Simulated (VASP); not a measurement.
# K3Sr (Fm-3m) in VASP: single point with PBEsol+D3(BJ)

Aim: the single point of K3Sr with PBEsol+D3(BJ).

All numbers are computed with VASP 6.6.1; they aren't measurements. Logs are shortened: lines on timing, memory, paths and dates and some standing lists are left out, and cuts for length are marked.

### 1 The cell of the first run

It takes space group Fm-3m (No. 225, cubic). The conventional cell has a = 10.332 Å, b = 10.332 Å, c = 10.332 Å, α = 90.00°, β = 90.00°, γ = 90.00°. Within 5.9 Å of K (site symmetry -43m) lie 10 K at 4.47 to 5.17 Å and 4 Sr at 4.47 Å. Within 5.9 Å of K (site symmetry m-3m) lie 8 K at 4.47 Å and 6 Sr at 5.17 Å. Sr (site symmetry m-3m) has 14 K at 4.47 to 5.17 Å within 5.9 Å.

### 2 Single point, PBEsol+D3(BJ)

The input, INCAR:

```
ALGO = Normal ; EDIFF = 1E-6
ENCUT = 500 ; GGA = PS
GGA_COMPAT = F ; ISIF = 2
ISMEAR = -1 ; IVDW = 12
LASPH = T ; LCHARG = F
LREAL = F ; LWAVE = F
NBANDS = 47 ; NELM = 120
PREC = Accurate ; SIGMA = 0.15
```

The input, KPOINTS:

```
k-points
0
Gamma
  2 4 4
```

The input, POSCAR:

```
K3Sr
1.0
    0.0000000000     10.3317120000     10.3317120000
    5.1658560000      0.0000000000      5.1658560000
    5.1658560000      5.1658560000      0.0000000000
K Sr
6 2
Direct
    0.1250000000      0.2500000000      0.2500000000
    0.3750000000      0.7500000000      0.7500000000
    0.2500000000      0.5000000000      0.5000000000
    0.6250000000      0.2500000000      0.2500000000
    0.8750000000      0.7500000000      0.7500000000
    0.7500000000      0.5000000000      0.5000000000
    0.0000000000      0.0000000000      0.0000000000
    0.5000000000      0.0000000000      0.0000000000
```

Potentials or basis: VASP PAW PBE potentials, release 64 (K_sv, Sr_sv).

On the command line:

```console
$ cat potpaw_PBE.64/K_sv/POTCAR potpaw_PBE.64/Sr_sv/POTCAR > POTCAR
$ mpirun -np 1 vasp_std > vasp.out
```

OUTCAR:

```text
EDIFF = 1E-6
   ENCUT = 500
   GGA = PS
   ISIF = 2
   ISMEAR = -1
   IVDW = 12
   LASPH = T
   LREAL = F
   NELM = 120
   PREC = Accurate
 IVDW          = 12

 ion  position               nearest neighbor table
   1  0.125  0.250  0.250-
   2  0.375  0.750  0.750-
   3  0.250  0.500  0.500-
   4  0.625  0.250  0.250-
   5  0.875  0.750  0.750-
   6  0.750  0.500  0.500-
   7  0.000  0.000  0.000-
   8  0.500  0.000  0.000-

  LATTYP: Found a trigonal (rhomboedric) cell.
 ALAT       =    12.6537112847
 COS(alpha) =     0.8333333333

  Lattice vectors:

 A1 = (   5.1658560000,  -5.1658560000, -10.3317120000)
 A2 = (  10.3317120000,  -5.1658560000,  -5.1658560000)
 A3 = (   5.1658560000, -10.3317120000,  -5.1658560000)

Analysis of symmetry for initial positions (statically):
=====================================================================
 Subroutine PRICEL returns following result:

  LATTYP: Found a face centered cubic cell.
 ALAT       =    10.3317120000

  Lattice vectors:

 A1 = (   0.0000000000,   5.1658560000,   5.1658560000)
 A2 = (   5.1658560000,   0.0000000000,   5.1658560000)
 A3 = (   5.1658560000,   5.1658560000,   0.0000000000)

   2 primitive cells build up your supercell.

 Routine SETGRP: Setting up the symmetry group for a
 trigonal (rhombohedral) supercell.

 Subroutine GETGRP returns: Found 12 space group operations
 (whereof 12 operations were pure point group operations)
 out of a pool of 12 trial point group operations.

The static configuration has the point symmetry D_3d.

Analysis of symmetry for dynamics (positions and initial velocities):
=====================================================================
 Subroutine PRICEL returns following result:

  LATTYP: Found a face centered cubic cell.
 ALAT       =    10.3317120000

  Lattice vectors:

 A1 = (   0.0000000000,   5.1658560000,   5.1658560000)
 A2 = (   5.1658560000,   0.0000000000,   5.1658560000)
 A3 = (   5.1658560000,   5.1658560000,   0.0000000000)

   2 primitive cells build up your supercell.

 Routine SETGRP: Setting up the symmetry group for a
 trigonal (rhombohedral) supercell.

 Subroutine GETGRP returns: Found 12 space group operations
 (whereof 12 operations were pure point group operations)
 out of a pool of 12 trial point group operations.

The dynamic configuration has the point symmetry D_3d.

 Subroutine INISYM returns: Found 12 space group operations
 (whereof 12 operations are pure point group operations),
 and found     2 'primitive' translations

----------------------------------------------------------------------------------------

                                     Primitive cell

  volume of cell :     275.7128

  direct lattice vectors                    reciprocal lattice vectors
     0.000000000  5.165856000  5.165856000    -0.096789380  0.096789380  0.096789380
     5.165856000  0.000000000  5.165856000     0.096789380 -0.096789380  0.096789380
     5.165856000  5.165856000  0.000000000     0.096789380  0.096789380 -0.096789380

  length of vectors
     7.305623616  7.305623616  7.305623616     0.167644124  0.167644124  0.167644124

  position of ions in fractional coordinates (direct lattice)
     0.250000000  0.250000000  0.250000000
     0.750000000  0.750000000  0.750000000
     0.500000000  0.500000000  0.500000000
     0.000000000  0.000000000  0.000000000

  ion indices of the primitive-cell ions
   primitive index   ion index
                 1           1
                 2           2
                 3           3
                 4           7

----------------------------------------------------------------------------------------

 KPOINTS: k-points

Automatic generation of k-mesh.
 Grid dimensions read from file:
 generate k-points for:    2    4    4

 Generating k-lattice:

  Cartesian coordinates                     Fractional coordinates (reciprocal lattice)
    -0.024197345  0.024197345  0.024197345     0.500000000  0.000000000  0.000000000
     0.024197345 -0.024197345  0.024197345     0.000000000  0.250000000  0.000000000
     0.024197345  0.024197345 -0.024197345     0.000000000  0.000000000  0.250000000

  Length of vectors
     0.041911031  0.041911031  0.041911031

  Shift w.r.t. Gamma in fractional coordinates (k-lattice)
     0.000000000  0.000000000  0.000000000

 -----------------------------------------------------------------------------
|                                                                             |
|           W    W    AA    RRRRR   N    N  II  N    N   GGGG   !!!           |
|           W    W   A  A   R    R  NN   N  II  NN   N  G    G  !!!           |
|           W    W  A    A  R    R  N N  N  II  N N  N  G       !!!           |
|           W WW W  AAAAAA  RRRRR   N  N N  II  N  N N  G  GGG   !            |
|           WW  WW  A    A  R   R   N   NN  II  N   NN  G    G                |
|           W    W  A    A  R    R  N    N  II  N    N   GGGG   !!!           |
|                                                                             |
|     Your reciprocal lattice and k-lattice belong to different lattice       |
|     classes:                                                                |
|                                                                             |
|        The reciprocal lattice is rhombohedral (trigonal),                   |
|        whereas your k-lattice is body-centered cubic.                       |
|                                                                             |
|     Results are often still useful ...                                      |
|                                                                             |
 -----------------------------------------------------------------------------

 Subroutine IBZKPT returns following result:
 ===========================================

 Found      8 irreducible k-points:

 Following reciprocal coordinates:
            Coordinates               Weight
  0.000000  0.000000  0.000000      1.000000
  0.500000  0.000000  0.000000      1.000000
  0.000000  0.250000  0.000000      6.000000
  0.500000  0.250000  0.000000      6.000000
  0.000000  0.500000  0.000000      3.000000
  0.500000  0.500000  0.000000      3.000000
  0.000000  0.500000  0.250000      6.000000
  0.500000  0.500000  0.250000      6.000000
   k-points           NKPTS =      8   k-points in BZ     NKDIM =      8   number of bands    NBANDS=     47
   number of dos      NEDOS =    301   number of ions     NIONS =      8
   total plane-waves  NPLWV = 314928
   dimension x,y,z NGX =   108 NGY =   54 NGZ =   54
   dimension x,y,z NGXF=   216 NGYF=  108 NGZF=  108
   ions per type =               6   2
   NGX,Y,Z   is equivalent  to a cutoff of  12.29, 12.29, 12.29 a.u.
   NGXF,Y,Z  is equivalent  to a cutoff of  24.58, 24.58, 24.58 a.u.
 SYSTEM =  unknown system
   PREC   = accura    normal or accurate (medium, high low for compatibility)
   ISTART =      0    job   : 0-new  1-cont  2-samecut
   ICHARG =      2    charge: 1-file 2-atom 10-const
   ISPIN  =      1    spin polarized calculation?
   LNONCOLLINEAR =      F non collinear calculations
   LSORBIT =      F    spin-orbit coupling
   LASPH  =      T    aspherical Exc in radial PAW
   ENCUT  =  500.0 eV  36.75 Ry    6.06 a.u.  26.64 13.32 13.32*2*pi/ulx,y,z
   NELM   =    120;   NELMIN=  2; NELMDL= -5     # of ELM steps
   EDIFF  = 0.1E-05   stopping-criterion for ELM
   LREAL  =      F    real-space projection
   EDIFFG = 0.1E-04   stopping-criterion for IOM
   NSW    =      0    number of steps for IOM
   IBRION =     -1    ionic relax: 0-MD 1-quasi-New 2-CG
   NFREE  =      0    steps in history (QN), initial steepest desc. (CG)
   ISIF   =      2    stress and relaxation
   ISYM   =      2    0-nonsym 1-usesym 2-fastsym
   POTIM  = 0.5000    time-step for ionic-motion
   TEBEG  =    0.0;   TEEND  =   0.0 temperature during run
   PSTRESS=    0.0 pullay stress
   NELECT =      74.0000    total number of electrons
   NUPDOWN=      -1.0000    fix difference up-down
   EMIN   =  10.00;   EMAX   =-10.00  energy-range for DOS
   EFERMI =   0.00;   METHOD = LEGACY
   ISMEAR =    -1;   SIGMA  =   0.15  broadening in eV -4-tet -1-fermi 0-gaus
   EFERMI_NEDOS =   21; number of points for ismear=-14 and -15
   IALGO  =     38    algorithm
   IMIX   =      4    mixing-type and parameters
     AMIX     =   0.40;   BMIX     =  1.00
     AMIX_MAG =   1.60;   BMIX_MAG =  1.00
  volume/ion in A,a.u.               =      68.93       465.15
  Fermi-wavevector in a.u.,A,eV,Ry     =   0.838153  1.583879  9.558090  0.702500
  Thomas-Fermi vector in A             =   1.952160
   LORBIT       =      0    0 simple, 1 ext, 2 COOP (PROOUT), +10 PAW based schemes
   GGA     = PS    functional components
   LHFCALC =     F    Hartree Fock is set to
   AEXX    =    0.0000 exact exchange contribution
   IVDW    =    12    specifies the selected vdW correction
   LEPSILON=     F    determine dielectric tensor
   LRPA    =     F    only Hartree local field effects (RPA)
 non-spin polarized calculation
  energy-cutoff  :      500.00
  volume of cell :      551.43
 maximum number of plane-waves:     14076
 NGX is ok and might be reduce to   108
   NGX = 53   NGY = 27   NGZ = 27

 number of electron      74.0000002 magnetization

 Free energy of the ion-electron system (eV)
  ---------------------------------------------------
  ext. energy  EPLUGINS =         0.00000000
  ---------------------------------------------------
  free energy    TOTEN  =        -9.81123469 eV

  energy without entropy =       -9.27689852  energy(sigma->0) =       -9.54406660

 E-fermi :   0.1205     XC(G=0):  -6.1066

 val. band max:        0.1182487906   @ k =   0.0000   0.5000   0.0000
 cond. band min:       0.2152069468   @ k =   0.0000   0.5000   0.0000
 fundamental gap:      0.0969581562
 Fermi energy:         0.1204931055

 k-point     1 :       0.0000    0.0000    0.0000
  band No.  band energies     occupation
      1     -37.4206      2.00000
      2     -37.4206      2.00000
      3     -31.6329      2.00000
      4     -31.6328      2.00000
      5     -31.5347      2.00000
      6     -31.5343      2.00000
[... 389 lines left out ...]
     46       1.4985      0.00020
     47       1.5010      0.00020

------------------------ aborting loop because EDIFF is reached ----------------------------------------

 Edisp (eV)   -1.13991

 E8    (eV) :    -0.8566

  FORCE on cell =-STRESS in cart. coord.  units (eV):
  Direction    XX          YY          ZZ          XY          YZ          ZX
  --------------------------------------------------------------------------------------
  -------------------------------------------------------------------------------------
  Total      -1.87213    -1.87213    -1.87213    -0.00003     0.00003    -0.00003
  in kB      -5.43950    -5.43950    -5.43950    -0.00008     0.00008    -0.00008
  external pressure =       -5.44 kB  Pullay stress =        0.00 kB

 VOLUME and BASIS-vectors are now :
 -----------------------------------------------------------------------------
  energy-cutoff  :      500.00
  volume of cell :      551.43
      direct lattice vectors                 reciprocal lattice vectors
     0.000000000 10.331712000 10.331712000    -0.048394690  0.048394690  0.048394690
     5.165856000  0.000000000  5.165856000     0.096789380 -0.096789380  0.096789380
     5.165856000  5.165856000  0.000000000     0.096789380  0.096789380 -0.096789380

 POSITION                                       TOTAL-FORCE (eV/Angst)
 -----------------------------------------------------------------------------------
      2.58293      2.58293      2.58293         0.000003     -0.000003     -0.000003
      7.74878      7.74878      7.74878        -0.000003      0.000003      0.000003
      5.16586      5.16586      5.16586         0.000000     -0.000000      0.000000
      2.58293      7.74878      7.74878         0.000003     -0.000003     -0.000003
      7.74878     12.91464     12.91464        -0.000003      0.000003      0.000003
      5.16586     10.33171     10.33171         0.000000     -0.000000      0.000000
      0.00000      0.00000      0.00000         0.000000     -0.000000      0.000000
      0.00000      5.16586      5.16586         0.000000     -0.000000      0.000000
 -----------------------------------------------------------------------------------
    total drift:                                0.000000      0.000000      0.000000

  FREE ENERGIE OF THE ION-ELECTRON SYSTEM (eV)
  ---------------------------------------------------
  free  energy   TOTEN  =       -10.9511438046 eV

  energy  without entropy=      -10.4168076401  energy(sigma->0) =      -10.68397572
```

Wall time 4.4 min (1 thread of Intel Xeon Platinum 8259CL at 2.50GHz (Skylake/Cascade Lake), shared host); peak memory 0.69 GiB.

What came out:

| Quantity | Value |
| --- | --- |
| Free energy | -10.9511 eV |
| Pressure | -0.5 GPa |
| Band gap on the k mesh | zero (bands 37 and 38 overlap by 1.19 eV) |
| Dispersion energy per atom | -0.142 eV |

Caveat: three body term missing; the PAW data sets were made with another functional, which shifts forces and pressure a little.

The gap in the log of VASP goes by the Fermi energy; the results here count the filled bands.